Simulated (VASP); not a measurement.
# Cu3Pd (Pm-3m) in VASP: further runs, part 3 of 3

VASP 6.6.1. The steps go on from the part before.

## (5) Single point, r2SCAN

This run uses another cell than the first one, of 12.42 Å³/atom.

POSCAR reads:

```
Cu3Pd
1.0
    3.6757750424      0.0000000000      0.0000000000
    0.0000000000      3.6757750424      0.0000000000
    0.0000000000      0.0000000000      3.6757750424
Cu Pd
3 1
Direct
    0.0000000000      0.5000000000      0.5000000000
    0.5000000000      0.0000000000      0.5000000000
    0.5000000000      0.5000000000      0.0000000000
    0.0000000000      0.0000000000      0.0000000000
```

INCAR.step1 reads:

```
PREC = Accurate
ENCUT = 520
ISMEAR = -1
SIGMA = 0.1
LREAL = False
LASPH = True
NELM = 80
NBANDS = 30
GGA = PE
ALGO = Normal
EDIFF = 1E-4
LWAVE = True
LCHARG = False
```

INCAR.step2 reads:

```
PREC = Accurate
ENCUT = 520
EDIFF = 1E-6
ISMEAR = -1
SIGMA = 0.1
LREAL = False
LASPH = True
NELM = 80
ALGO = Normal
ISIF = 2
LWAVE = False
LCHARG = False
METAGGA = R2SCAN
LMIXTAU = True
NBANDS = 30
ISTART = 1
```

KPOINTS reads:

```
Automatic mesh
0
Gamma
  9 9 9
```

Potentials or basis: VASP PAW PBE potentials, release 64 (Cu, Pd).

On the command line:

```
cat potpaw_PBE.64/Cu/POTCAR potpaw_PBE.64/Pd/POTCAR > POTCAR
cp INCAR.step1 INCAR
mpirun -np 1 vasp_std > vasp.out
cp INCAR.step2 INCAR
mpirun -np 1 vasp_std > vasp.out
```

OUTCAR:

```text
PREC = Accurate
   ENCUT = 520
   EDIFF = 1E-6
   ISMEAR = -1
   LREAL = False
   LASPH = True
   NELM = 80
   ISIF = 2
   METAGGA = R2SCAN
   ISTART = 1

 ion  position               nearest neighbor table
   1  0.000  0.500  0.500-   2 2.60   3 2.60   4 2.60   3 2.60   4 2.60   2 2.60   4 2.60   4 2.60
                             2 2.60   3 2.60   3 2.60   2 2.60
   2  0.500  0.000  0.500-   1 2.60   3 2.60   4 2.60   3 2.60   4 2.60   1 2.60   3 2.60   3 2.60
                             1 2.60   4 2.60   4 2.60   1 2.60
   3  0.500  0.500  0.000-   1 2.60   2 2.60   4 2.60   1 2.60   2 2.60   2 2.60   4 2.60   2 2.60
                             1 2.60   4 2.60   1 2.60   4 2.60
   4  0.000  0.000  0.000-   1 2.60   2 2.60   3 2.60   1 2.60   2 2.60   1 2.60   3 2.60   1 2.60
                             2 2.60   3 2.60   2 2.60   3 2.60

  LATTYP: Found a simple cubic cell.
 ALAT       =     3.6757750424

  Lattice vectors:

 A1 = (   3.6757750424,   0.0000000000,   0.0000000000)
 A2 = (   0.0000000000,   3.6757750424,   0.0000000000)
 A3 = (   0.0000000000,   0.0000000000,   3.6757750424)

Analysis of symmetry for initial positions (statically):
=====================================================================
 Subroutine PRICEL returns:
 Original cell was already a primitive cell.

 Routine SETGRP: Setting up the symmetry group for a
 simple cubic supercell.

 Subroutine GETGRP returns: Found 48 space group operations
 (whereof 48 operations were pure point group operations)
 out of a pool of 48 trial point group operations.

The static configuration has the point symmetry O_h .

Analysis of symmetry for dynamics (positions and initial velocities):
=====================================================================
 Subroutine PRICEL returns:
 Original cell was already a primitive cell.

 Routine SETGRP: Setting up the symmetry group for a
 simple cubic supercell.

 Subroutine GETGRP returns: Found 48 space group operations
 (whereof 48 operations were pure point group operations)
 out of a pool of 48 trial point group operations.

The dynamic configuration has the point symmetry O_h .

[... 124 lines left out ...]
  Fermi-wavevector in a.u.,A,eV,Ry     =   1.560326  2.948589 33.124985  2.434618
  Thomas-Fermi vector in A             =   2.663555
   LORBIT       =      0    0 simple, 1 ext, 2 COOP (PROOUT), +10 PAW based schemes
   METAGGA = R2SCAN    functional components
   LHFCALC =     F    Hartree Fock is set to
   AEXX    =    0.0000 exact exchange contribution
   IVDW    =     0    specifies the selected vdW correction
   LEPSILON=     F    determine dielectric tensor
   LRPA    =     F    only Hartree local field effects (RPA)
 non-spin polarized calculation
  energy-cutoff  :      520.00
  volume of cell :       49.66
 maximum number of plane-waves:      1357
 NGX is ok and might be reduce to    28
   NGX = 13   NGY = 13   NGZ = 13

 number of electron      43.0000095 magnetization

 Free energy of the ion-electron system (eV)
  ---------------------------------------------------
  ext. energy  EPLUGINS =         0.00000000
  ---------------------------------------------------
  free energy    TOTEN  =       -55.86605277 eV

  energy without entropy =      -55.82177292  energy(sigma->0) =      -55.84391285

 E-fermi :   8.0869     XC(G=0): -13.9012

 val. band max:        8.0824831537   @ k =   0.2222   0.0000   0.0000
 cond. band min:       8.0893529243   @ k =   0.4444   0.4444   0.4444
 fundamental gap:      0.0068697707
 Fermi energy:         8.0869453318

 k-point     1 :       0.0000    0.0000    0.0000
  band No.  band energies     occupation
      1      -0.8482      2.00000
      2       2.6831      2.00000
      3       2.6831      2.00000
      4       3.4479      2.00000
      5       3.4479      2.00000
      6       3.4479      2.00000
[... 781 lines left out ...]
     29      20.7849      0.00000
     30      21.5673      0.00000

 [... further k-points ...]

------------------------ aborting loop because EDIFF is reached ----------------------------------------

  FORCE on cell =-STRESS in cart. coord.  units (eV):
  Direction    XX          YY          ZZ          XY          YZ          ZX
  --------------------------------------------------------------------------------------
  -------------------------------------------------------------------------------------
  Total        0.1615291      0.1615291      0.1615291     -0.0000000     -0.0000000      0.0000000
  in kB        5.2109210      5.2109210      5.2109210     -0.0000000     -0.0000000      0.0000000
  external PRESSURE =       5.2109210 kB  Pullay stress =       0.0000000 kB

 VOLUME and BASIS-vectors are now :
 -----------------------------------------------------------------------------
  energy-cutoff  :      520.00
  volume of cell :       49.66
      direct lattice vectors                 reciprocal lattice vectors
     3.675775042  0.000000000  0.000000000     0.272051469  0.000000000  0.000000000
     0.000000000  3.675775042  0.000000000     0.000000000  0.272051469  0.000000000
     0.000000000  0.000000000  3.675775042     0.000000000  0.000000000  0.272051469

 POSITION                                       TOTAL-FORCE (eV/Angst)
 -----------------------------------------------------------------------------------
      0.00000      1.83789      1.83789         0.000000      0.000000      0.000000
      1.83789      0.00000      1.83789         0.000000      0.000000      0.000000
      1.83789      1.83789      0.00000         0.000000      0.000000      0.000000
      0.00000      0.00000      0.00000         0.000000      0.000000      0.000000
 -----------------------------------------------------------------------------------
    total drift:                                0.000000      0.000000      0.000000

  FREE ENERGIE OF THE ION-ELECTRON SYSTEM (eV)
  ---------------------------------------------------
  free  energy   TOTEN  =       -55.8660527749 eV

  energy  without entropy=      -55.8217729178  energy(sigma->0) =      -55.84391285
```

OUTCAR.step1:

```text
PREC = Accurate
   ENCUT = 520
   ISMEAR = -1
   LREAL = False
   LASPH = True
   NELM = 80
[... 1023 lines left out ...]
      1.83789      0.00000      1.83789         0.000000      0.000000      0.000000
      1.83789      1.83789      0.00000         0.000000      0.000000      0.000000
      0.00000      0.00000      0.00000         0.000000      0.000000      0.000000
 -----------------------------------------------------------------------------------
    total drift:                                0.000000      0.000000      0.000000

  FREE ENERGIE OF THE ION-ELECTRON SYSTEM (eV)
  ---------------------------------------------------
  free  energy   TOTEN  =       -16.7943047044 eV

  energy  without entropy=      -16.7462622843  energy(sigma->0) =      -16.77028349
```

OSZICAR.step1:

```text
N       E                     dE             d eps       ncg     rms          rms(c)
DAV:   1     0.346472180354E+03    0.34647E+03   -0.18865E+04  2212   0.228E+03
DAV:   2     0.119247178193E+02   -0.33455E+03   -0.31704E+03  2118   0.400E+02
DAV:   3    -0.191871327640E+02   -0.31112E+02   -0.29453E+02  2346   0.155E+02
DAV:   4    -0.200105254369E+02   -0.82339E+00   -0.82172E+00  3010   0.304E+01
DAV:   5    -0.200276392562E+02   -0.17114E-01   -0.17111E-01  3190   0.328E+00    0.175E+01
DAV:   6    -0.204046036719E+02   -0.37696E+00   -0.33924E+01  2392   0.162E+02    0.133E+01
DAV:   7    -0.169406725022E+02    0.34639E+01   -0.18891E+01  2712   0.902E+01    0.308E+00
DAV:   8    -0.168180614984E+02    0.12261E+00   -0.71813E-01  2884   0.912E+00    0.170E+00
DAV:   9    -0.167987171616E+02    0.19344E-01   -0.86815E-02  2844   0.312E+00    0.590E-01
DAV:  10    -0.167946163785E+02    0.41008E-02   -0.21853E-02  2696   0.180E+00    0.198E-01
DAV:  11    -0.167943822816E+02    0.23410E-03   -0.79358E-04  2622   0.558E-01    0.107E-01
DAV:  12    -0.167943047044E+02    0.77577E-04   -0.46085E-04  2002   0.340E-01
   1 F= -.16794305E+02 E0= -.16770283E+02  d E =-.480424E-01
```

It took 3.7 min on 1 thread of Intel Xeon Platinum 8375C at 2.90GHz (Ice Lake), shared host; peak memory 0.19 GiB.

What came out:

```yaml
Free_energy: -55.8661 eV
Pressure: 0.5 GPa
Band_gap_on_the_k_mesh: zero (an odd number of electrons rules out a gap without spin polarisation)
```

Levels at points of the mesh, in eV from the Fermi level:
```tsv
k point	band 18	band 19	band 20	band 21	band 22	band 23	band 24	band 25
(0.00, 0.00, 0.00)	-0.96	-0.49	-0.49	-0.49	2.23	2.23	2.23	8.67
```

Caveat: the PAW data sets were made with another functional, which shifts forces and pressure a little.

## (6) Overview

```tsv
cell	gap on the mesh (eV)	pressure (GPa)
a = 3.601 Å, 4 atoms	none	12.7
a = 3.626 Å, 4 atoms	none	8.1
a = 3.651 Å, 4 atoms	none	4.1
a = 3.676 Å, 4 atoms	none	0.5
```

Alike in all rows: task single point; level r2SCAN; potentials or basis VASP PAW PBE potentials, release 64 (Cu, Pd); no spin polarisation; k mesh 9 × 9 × 9; cutoff (eV) 520; smearing fermi-dirac 0.1 eV.

Caveats: the PAW data sets were made with another functional, which shifts forces and pressure a little; the cell stands under pressure (at least some runs).

Total energies depend on the potentials used, so only differences within one code and one set of settings carry meaning.

The gap in the log of VASP goes by the Fermi energy; the results here count the filled bands.